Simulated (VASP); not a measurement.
# YCu (Pm-3m) in VASP: further runs

Runs on YCu. Level: PBEsol. Tasks: relaxation of cell and atoms.

Program: VASP 6.6.1. These are calculated values, not measurements. Logs are shortened: lines on timing, memory, paths and dates and some standing lists are left out, and cuts for length are marked.

## Step 1: The cell of the first run

It takes space group Pm-3m (No. 221, cubic). Conventional cell: a = 3.425 Å, b = 3.425 Å, c = 3.425 Å, α = 90.00°, β = 90.00°, γ = 90.00°. Y (site symmetry m-3m) has 8 Cu at 2.97 Å and 6 Y at 3.43 Å within 3.9 Å. Within 3.9 Å of Cu (site symmetry m-3m) lie 8 Y at 2.97 Å and 6 Cu at 3.43 Å.

## Step 2: Relaxation of cell and atoms, PBEsol, target pressure 7 GPa, at which the enthalpy is minimised

File INCAR:

```
SYSTEM = YCu
PREC = Accurate ; ENCUT = 600
EDIFF = 1E-7 ; ISMEAR = -1
SIGMA = 0.1 ; LREAL = .FALSE.
LASPH = .TRUE. ; NELM = 100
ALGO = Normal ; ISIF = 3
LWAVE = .FALSE. ; LCHARG = .FALSE.
GGA = PS ; IBRION = 2
NSW = 100 ; EDIFFG = -0.002
PSTRESS = 70.0
```

File KPOINTS:

```
regular mesh
0
G
  14 14 14
  0 0 0
```

File POSCAR:

```
YCu
1.0
    3.4252437701      0.0000000000      0.0000000000
    0.0000000000      3.4252437701      0.0000000000
    0.0000000000      0.0000000000      3.4252437701
Y Cu
1 1
Direct
    0.0000000000      0.0000000000      0.0000000000
    0.5000000000      0.5000000000      0.5000000000
```

Potentials or basis: VASP PAW PBE potentials, release 64 (Y_sv, Cu).

Launch:

```
> cat potpaw_PBE.64/Y_sv/POTCAR potpaw_PBE.64/Cu/POTCAR > POTCAR
> mpirun -np 1 vasp_std > vasp.out
```

OUTCAR:

```text
SYSTEM = YCu
   PREC = Accurate
   ENCUT = 600
   EDIFF = 1E-7
   ISMEAR = -1
   LREAL = .FALSE.
   LASPH = .TRUE.
   NELM = 100
   ISIF = 3
   GGA = PS
   IBRION = 2
   NSW = 100
   EDIFFG = -0.002
   PSTRESS = 70.0

 ion  position               nearest neighbor table
   1  0.000  0.000  0.000-   2 2.97   2 2.97   2 2.97   2 2.97   2 2.97   2 2.97   2 2.97   2 2.97

   2  0.500  0.500  0.500-   1 2.97   1 2.97   1 2.97   1 2.97   1 2.97   1 2.97   1 2.97   1 2.97

  LATTYP: Found a simple cubic cell.
 ALAT       =     3.4252437701

  Lattice vectors:

 A1 = (   3.4252437701,   0.0000000000,   0.0000000000)
 A2 = (   0.0000000000,   3.4252437701,   0.0000000000)
 A3 = (   0.0000000000,   0.0000000000,   3.4252437701)

Analysis of symmetry for initial positions (statically):
=====================================================================
 Subroutine PRICEL returns:
 Original cell was already a primitive cell.

 Routine SETGRP: Setting up the symmetry group for a
 simple cubic supercell.

 Subroutine GETGRP returns: Found 48 space group operations
 (whereof 48 operations were pure point group operations)
 out of a pool of 48 trial point group operations.

The static configuration has the point symmetry O_h .

Analysis of symmetry for dynamics (positions and initial velocities):
=====================================================================
 Subroutine PRICEL returns:
 Original cell was already a primitive cell.

 Routine SETGRP: Setting up the symmetry group for a
 simple cubic supercell.

 Subroutine GETGRP returns: Found 48 space group operations
 (whereof 48 operations were pure point group operations)
 out of a pool of 48 trial point group operations.

The dynamic configuration has the point symmetry O_h .

 Subroutine INISYM returns: Found 48 space group operations
 (whereof 48 operations are pure point group operations),
 and found     1 'primitive' translations

----------------------------------------------------------------------------------------

                                     Primitive cell

  volume of cell :      40.1860

  direct lattice vectors                    reciprocal lattice vectors
     3.425243770  0.000000000  0.000000000     0.291950024  0.000000000  0.000000000
     0.000000000  3.425243770  0.000000000     0.000000000  0.291950024  0.000000000
     0.000000000  0.000000000  3.425243770     0.000000000  0.000000000  0.291950024

  length of vectors
     3.425243770  3.425243770  3.425243770     0.291950024  0.291950024  0.291950024

  position of ions in fractional coordinates (direct lattice)
     0.000000000  0.000000000  0.000000000
[... 94 lines left out ...]
   EFERMI_NEDOS =   21; number of points for ismear=-14 and -15
   IALGO  =     38    algorithm
   IMIX   =      4    mixing-type and parameters
     AMIX     =   0.40;   BMIX     =  1.00
     AMIX_MAG =   1.60;   BMIX_MAG =  1.00
  volume/ion in A,a.u.               =      20.09       135.59
  Fermi-wavevector in a.u.,A,eV,Ry     =   1.339237  2.530792 24.402822  1.793557
  Thomas-Fermi vector in A             =   2.467645
   LORBIT       =      0    0 simple, 1 ext, 2 COOP (PROOUT), +10 PAW based schemes
   GGA     = PS    functional components
   LHFCALC =     F    Hartree Fock is set to
   AEXX    =    0.0000 exact exchange contribution
   IVDW    =     0    specifies the selected vdW correction
   LEPSILON=     F    determine dielectric tensor
   LRPA    =     F    only Hartree local field effects (RPA)
 conjugate gradient relaxation of ions
 non-spin polarized calculation
  energy-cutoff  :      600.00
  volume of cell :       40.19
 maximum number of plane-waves:      1376
 NGX is ok and might be reduce to    28
   NGX = 13   NGY = 13   NGZ = 13

--------------------------------------- Ionic step        1  -------------------------------------------

 number of electron      22.0000000 magnetization

 Free energy of the ion-electron system (eV)
  ---------------------------------------------------
  ext. energy  EPLUGINS =         0.00000000
  ---------------------------------------------------
  free energy    TOTEN  =       -11.59785537 eV

  energy without entropy =      -11.55538751  energy(sigma->0) =      -11.57662144

------------------------ aborting loop because EDIFF is reached ----------------------------------------

  FORCE on cell =-STRESS in cart. coord.  units (eV):
  Direction    XX          YY          ZZ          XY          YZ          ZX
  --------------------------------------------------------------------------------------
  -------------------------------------------------------------------------------------
  Total        0.0166414      0.0166414      0.0166414      0.0000000      0.0000000     -0.0000000
  in kB        0.6634759      0.6634759      0.6634759      0.0000000      0.0000000     -0.0000000
  external PRESSURE =     -69.3365241 kB  Pullay stress =      70.0000000 kB
[... 177 lines left out ...]
--------------------------------------- Ionic step        6  -------------------------------------------

 number of electron      21.9999991 magnetization

 Free energy of the ion-electron system (eV)
  ---------------------------------------------------
  ext. energy  EPLUGINS =         0.00000000
  ---------------------------------------------------
  free energy    TOTEN  =       -11.53611290 eV

  energy without entropy =      -11.49469657  energy(sigma->0) =      -11.51540473

 E-fermi :   5.4423     XC(G=0): -11.3537

 val. band max:        5.4231694008   @ k =   0.4286   0.2857   0.2143
 cond. band min:       5.4556381177   @ k =   0.5000   0.5000   0.1429
 fundamental gap:      0.0324687169
 Fermi energy:         5.4423424688

 k-point     1 :       0.0000    0.0000    0.0000
  band No.  band energies     occupation
      1     -36.8810      2.00000
      2     -16.6644      2.00000
      3     -16.6644      2.00000
      4     -16.6644      2.00000
      5      -1.4647      2.00000
      6       1.3850      2.00000
      7       1.3850      2.00000
      8       2.2764      2.00000
      9       2.2764      2.00000
     10       2.2764      2.00000
     11       5.8840      0.02386
     12       5.8840      0.02386
     13      10.7407      0.00000
     14      10.7407      0.00000
[... 401 lines left out ...]
      2     -17.1660      2.00000
      3     -16.8646      2.00000
      4     -16.5946      2.00000
      5       0.9122      2.00000
      6       1.7301      2.00000
      7       2.0688      2.00000
      8       2.1097      2.00000
      9       2.2496      2.00000
     10       2.4131      2.00000
     11       4.6748      1.99907
     12       6.2323      0.00074
     13       7.1214      0.00000
     14       8.1262      0.00000
     15       9.8992      0.00000

 [... further k-points ...]
[... 5 lines left out ...]
  --------------------------------------------------------------------------------------
  -------------------------------------------------------------------------------------
  Total        1.6280269      1.6280269      1.6280269     -0.0000000      0.0000000      0.0000000
  in kB       70.0961801     70.0961801     70.0961801     -0.0000000      0.0000000      0.0000000
  external PRESSURE =       0.0961801 kB  Pullay stress =      70.0000000 kB
[... 21 lines left out ...]
  energy  without entropy=      -11.4946965702  energy(sigma->0) =      -11.51540473

  enthalpy is  TOTEN    =        -9.9103198691 eV   P V=        1.6257930273

 reached required accuracy - stopping structural energy minimisation
```

CONTCAR:

```text
YCu
   1.00000000000000
     3.3385606198389954    0.0000000000000000   -0.0000000000000000
     0.0000000000000000    3.3385606198389954   -0.0000000000000000
     0.0000000000000000    0.0000000000000000    3.3385606198389954
  Y               Cu
     1     1
Direct
     0.0000000000000000    0.0000000000000000    0.0000000000000000
     0.5000000000000000    0.5000000000000000    0.5000000000000000

  0.00000000E+00  0.00000000E+00  0.00000000E+00
  0.00000000E+00  0.00000000E+00  0.00000000E+00
```

It took 11 min on 1 thread of Intel Xeon 8259CL, shared host; peak memory 0.27 GiB.

What came out:

```yaml
Free_energy: -11.5361 eV
Relaxed_volume: 18.61 Å³/atom
Relaxed_cell: a = 3.339 Å, b = 3.339 Å, c = 3.339 Å, α = 90.00°, β = 90.00°, γ = 90.00°
Space_group_after_relaxing_to_0.1_Å: Pm-3m (No. 221)
Energy_change_on_relaxing_the_run_minimises_the_enthalpy: +30.9 meV/atom
Ionic_steps: 6
Pressure_after_relaxing: 7.0 GPa
Band_gap_on_the_k_mesh: zero (bands 11 and 12 overlap by 2.82 eV)
```

Step by step:
```
step  energy change (eV)  largest force (eV/Å)  pressure (GPa)  volume (Å³)
   1              0.0000                0.0000            0.07        40.19
   2              0.1769                0.0000           12.87        35.34
   3              0.0610                0.0000            6.96        37.23
   4              0.0635                0.0000            7.13        37.17
   5              0.0602                0.0000            6.92        37.25
   6              0.0617                0.0000            7.01        37.21
```

Final structure:
```
Y Cu
1.0
     3.33856    0.00000    0.00000
     0.00000    3.33856    0.00000
     0.00000    0.00000    3.33856
Y Cu
1 1
Direct
  0.00000 0.00000 0.00000
  0.50000 0.50000 0.50000
```

Caveat: the cell is relaxed towards a set pressure, so the run minimises the enthalpy, not the energy; the PAW data sets were made with another functional, which shifts forces and pressure a little.

## Step 3: Relaxation of cell and atoms, PBEsol, target pressure 10 GPa, at which the enthalpy is minimised

File INCAR:

```
  ALGO = Normal
  EDIFF = 1E-6
  EDIFFG = -0.002
  ENCUT = 600
  GGA = PS
  IBRION = 2
  ISIF = 3
  ISMEAR = -1
  LASPH = True
  LCHARG = False
  LREAL = False
  LWAVE = False
  NELM = 80
  NSW = 100
  PREC = Accurate
  PSTRESS = 100.0
  SIGMA = 0.1
```

File KPOINTS:

```
k-points
0
Gamma
  14 14 14
```

POSCAR is that of step 2.

Potentials or basis: VASP PAW PBE potentials, release 64 (Y_sv, Cu).

Launch:

```
> cat potpaw_PBE.64/Y_sv/POTCAR potpaw_PBE.64/Cu/POTCAR > POTCAR
> mpirun -np 1 vasp_std > vasp.out
```

It took 11 min on 1 thread of Intel Xeon 8259CL, shared host; peak memory 0.27 GiB.

The run converged. Its results:

```yaml
Free_energy: -11.4888 eV
Relaxed_volume: 18.15 Å³/atom
Relaxed_cell: a = 3.311 Å, b = 3.311 Å, c = 3.311 Å, α = 90.00°, β = 90.00°, γ = 90.00°
Space_group_after_relaxing_to_0.1_Å: Pm-3m (No. 221)
Energy_change_on_relaxing_the_run_minimises_the_enthalpy: +54.6 meV/atom
Ionic_steps: 13
Pressure_after_relaxing: 10.0 GPa
Band_gap_on_the_k_mesh: zero (bands 11 and 12 overlap by 2.96 eV)
```

The path:
| step | energy change (eV) | largest force (eV/Å) | pressure (GPa) | volume (Å³) |
| --- | --- | --- | --- | --- |
| 1 | 0.0000 | 0.0000 | 0.01 | 40.19 |
| 2 | 0.3877 | 0.0000 | 21.20 | 33.33 |
| 3 | 0.1123 | 0.0000 | 10.04 | 36.25 |
| 4 | 0.1076 | 0.0000 | 9.67 | 36.32 |
| 5 | 0.1080 | 0.0000 | 9.60 | 36.32 |
| 6 | 0.1090 | 0.0000 | 9.61 | 36.30 |
| 7 | 0.1090 | 0.0000 | 9.95 | 36.30 |
| 8 | 0.1090 | 0.0000 | 9.79 | 36.30 |
| 9 | 0.1090 | 0.0000 | 9.75 | 36.30 |
| 10 | 0.1090 | 0.0000 | 9.75 | 36.30 |
| 11 | 0.1090 | 0.0000 | 9.78 | 36.30 |
| 12 | 0.1090 | 0.0000 | 9.84 | 36.30 |
| 13 | 0.1091 | 0.0000 | 10.00 | 36.30 |

Final structure:
```yaml
crystal:
  lattice:
    - [3.31109, 0.00000, 0.00000]
    - [0.00000, 3.31109, 0.00000]
    - [0.00000, 0.00000, 3.31109]
  atoms:
    - { symbol: Y, position: [0.00000, 0.00000, 0.00000] }
    - { symbol: Cu, position: [0.50000, 0.50000, 0.50000] }
```

Levels at points of the mesh, in eV from the Fermi level:
```csv
k point,band 8,band 9,band 10,band 11,band 12,band 13,band 14,band 15
"(0.00, 0.00, 0.00)",-3.24,-3.24,-3.24,0.43,0.43,5.42,5.42,5.42
"(0.50, 0.00, 0.00)",-3.28,-3.28,-3.14,-2.11,0.19,1.84,1.84,5.38
"(0.50, 0.50, 0.00)",-3.59,-2.89,-2.26,0.87,0.87,1.03,3.80,3.80
"(0.50, 0.50, 0.50)",-2.87,-2.87,-2.09,-2.09,-2.09,1.95,7.15,7.15
```

Caveat: the cell is relaxed towards a set pressure, so the run minimises the enthalpy, not the energy; the PAW data sets were made with another functional, which shifts forces and pressure a little.

## Step 4: Relaxation of cell and atoms, PBEsol, target pressure 15 GPa, at which the enthalpy is minimised

File INCAR:

```
PREC     = Accurate       # precision mode
ENCUT    = 600            # plane-wave cutoff, eV
EDIFF    = 1E-7           # SCF threshold, eV
ISMEAR   = -1             # smearing method
SIGMA    = 0.1            # smearing width, eV
LREAL    = F              # projectors in reciprocal space
LASPH    = T              # aspherical terms in the spheres
NELM     = 60             # most SCF steps
ALGO     = Normal         # electronic algorithm
ISIF     = 3              # what is computed and relaxed
LWAVE    = F              # write WAVECAR
LCHARG   = F              # write CHGCAR
GGA      = PS             # functional
IBRION   = 2              # ionic algorithm
NSW      = 100            # ionic steps
EDIFFG   = -0.002         # ionic threshold
PSTRESS  = 150.0
```

File KPOINTS:

```
Automatic mesh
0
Gamma
  14 14 14
```

POSCAR is that of step 3.

Potentials or basis: VASP PAW PBE potentials, release 64 (Y_sv, Cu).

Launch:

```
> cat potpaw_PBE.64/Y_sv/POTCAR potpaw_PBE.64/Cu/POTCAR > POTCAR
> mpirun -np 1 vasp_std > vasp.out
```

OUTCAR:

```text
PREC = Accurate
   ENCUT = 600
   EDIFF = 1E-7
   ISMEAR = -1
   LREAL = F
   LASPH = T
   NELM = 60
   ISIF = 3
   GGA = PS
   IBRION = 2
   NSW = 100
   EDIFFG = -0.002
   PSTRESS = 150.0

 ion  position               nearest neighbor table
   1  0.000  0.000  0.000-   2 2.97   2 2.97   2 2.97   2 2.97   2 2.97   2 2.97   2 2.97   2 2.97

   2  0.500  0.500  0.500-   1 2.97   1 2.97   1 2.97   1 2.97   1 2.97   1 2.97   1 2.97   1 2.97

  LATTYP: Found a simple cubic cell.
 ALAT       =     3.4252437701

  Lattice vectors:

 A1 = (   3.4252437701,   0.0000000000,   0.0000000000)
 A2 = (   0.0000000000,   3.4252437701,   0.0000000000)
 A3 = (   0.0000000000,   0.0000000000,   3.4252437701)

Analysis of symmetry for initial positions (statically):
=====================================================================
 Subroutine PRICEL returns:
[... 300 lines left out ...]
 fundamental gap:      0.0377897628
 Fermi energy:         5.9952062944

 k-point     1 :       0.0000    0.0000    0.0000
  band No.  band energies     occupation
      1     -36.1942      2.00000
      2     -15.9394      2.00000
      3     -15.9394      2.00000
      4     -15.9394      2.00000
      5      -1.1468      2.00000
      6       1.6243      2.00000
      7       1.6243      2.00000
      8       2.6362      2.00000
      9       2.6362      2.00000
     10       2.6362      2.00000
     11       6.4154      0.02949
     12       6.4154      0.02949
     13      11.6355      0.00000
     14      11.6355      0.00000
[... 401 lines left out ...]
      2     -16.5629      2.00000
      3     -16.1884      2.00000
      4     -15.8525      2.00000
      5       1.3100      2.00000
      6       2.0328      2.00000
      7       2.4177      2.00000
      8       2.4502      2.00000
      9       2.6105      2.00000
     10       2.8281      2.00000
     11       5.2201      1.99914
     12       6.8075      0.00059
     13       7.7469      0.00000
     14       8.7787      0.00000
     15      10.7098      0.00000

 [... further k-points ...]
[... 5 lines left out ...]
  --------------------------------------------------------------------------------------
  -------------------------------------------------------------------------------------
  Total        3.2538658      3.2538658      3.2538658     -0.0000000      0.0000000     -0.0000000
  in kB      149.8895158    149.8895158    149.8895158     -0.0000000      0.0000000     -0.0000000
  external PRESSURE =      -0.1104842 kB  Pullay stress =     150.0000000 kB
[... 21 lines left out ...]
  energy  without entropy=      -11.3314426840  energy(sigma->0) =      -11.35196104

  enthalpy is  TOTEN    =        -8.1162151384 eV   P V=        3.2562642478

 reached required accuracy - stopping structural energy minimisation
```

Wall time 10 min (1 thread of Intel Xeon 8259CL, shared host); peak memory 0.27 GiB.

Results:

```yaml
Free_energy: -11.3725 eV
Relaxed_volume: 17.39 Å³/atom
Relaxed_cell: a = 3.264 Å, b = 3.264 Å, c = 3.264 Å, α = 90.00°, β = 90.00°, γ = 90.00°
Space_group_after_relaxing_to_0.1_Å: Pm-3m (No. 221)
Energy_change_on_relaxing_the_run_minimises_the_enthalpy: +112.7 meV/atom
Ionic_steps: 4
Pressure_after_relaxing: 15.0 GPa
Band_gap_on_the_k_mesh: zero (bands 11 and 12 overlap by 3.21 eV)
```

Step by step:
```
step  energy change (eV)  largest force (eV/Å)  pressure (GPa)  volume (Å³)
   1              0.0000                0.0000            0.07        40.19
   2              0.9511                0.0000           38.63        30.25
   3              0.2140                0.0000           14.47        34.90
   4              0.2254                0.0000           14.99        34.78
```

Final structure:
```yaml
crystal:
  lattice:
    - [3.26422, 0.00000, 0.00000]
    - [0.00000, 3.26422, 0.00000]
    - [0.00000, 0.00000, 3.26422]
  atoms:
    - { symbol: Y, position: [0.00000, 0.00000, 0.00000] }
    - { symbol: Cu, position: [0.50000, 0.50000, 0.50000] }
```

Levels at points of the mesh, in eV from the Fermi level:
```csv
k point,band 8,band 9,band 10,band 11,band 12,band 13,band 14,band 15
"(0.00, 0.00, 0.00)",-3.36,-3.36,-3.36,0.42,0.42,5.64,5.64,5.64
"(0.50, 0.00, 0.00)",-3.40,-3.40,-3.26,-2.10,0.13,1.86,1.86,5.58
"(0.50, 0.50, 0.00)",-3.74,-2.99,-2.33,0.97,0.97,1.08,3.93,3.93
"(0.50, 0.50, 0.50)",-2.97,-2.97,-2.24,-2.24,-2.24,2.07,7.46,7.46
```

Caveat: the cell is relaxed towards a set pressure, so the run minimises the enthalpy, not the energy; the PAW data sets were made with another functional, which shifts forces and pressure a little.

## Step 5: The runs side by side

```csv
cell,gap on the mesh (eV),pressure (GPa)
relaxed to 7 GPa,none,7.0
relaxed to 10 GPa,none,10.0
relaxed to 15 GPa,none,15.0
```

Alike in all rows: task relaxation of cell and atoms; level PBEsol; potentials or basis VASP PAW PBE potentials, release 64 (Y_sv, Cu); no spin polarisation; k mesh 14 × 14 × 14; cutoff (eV) 600; smearing fermi-dirac 0.1 eV.

Caveats: the cell is relaxed towards a set pressure, so the run minimises the enthalpy, not the energy; the PAW data sets were made with another functional, which shifts forces and pressure a little.

Absolute energies hang on the potentials; compare differences alone.
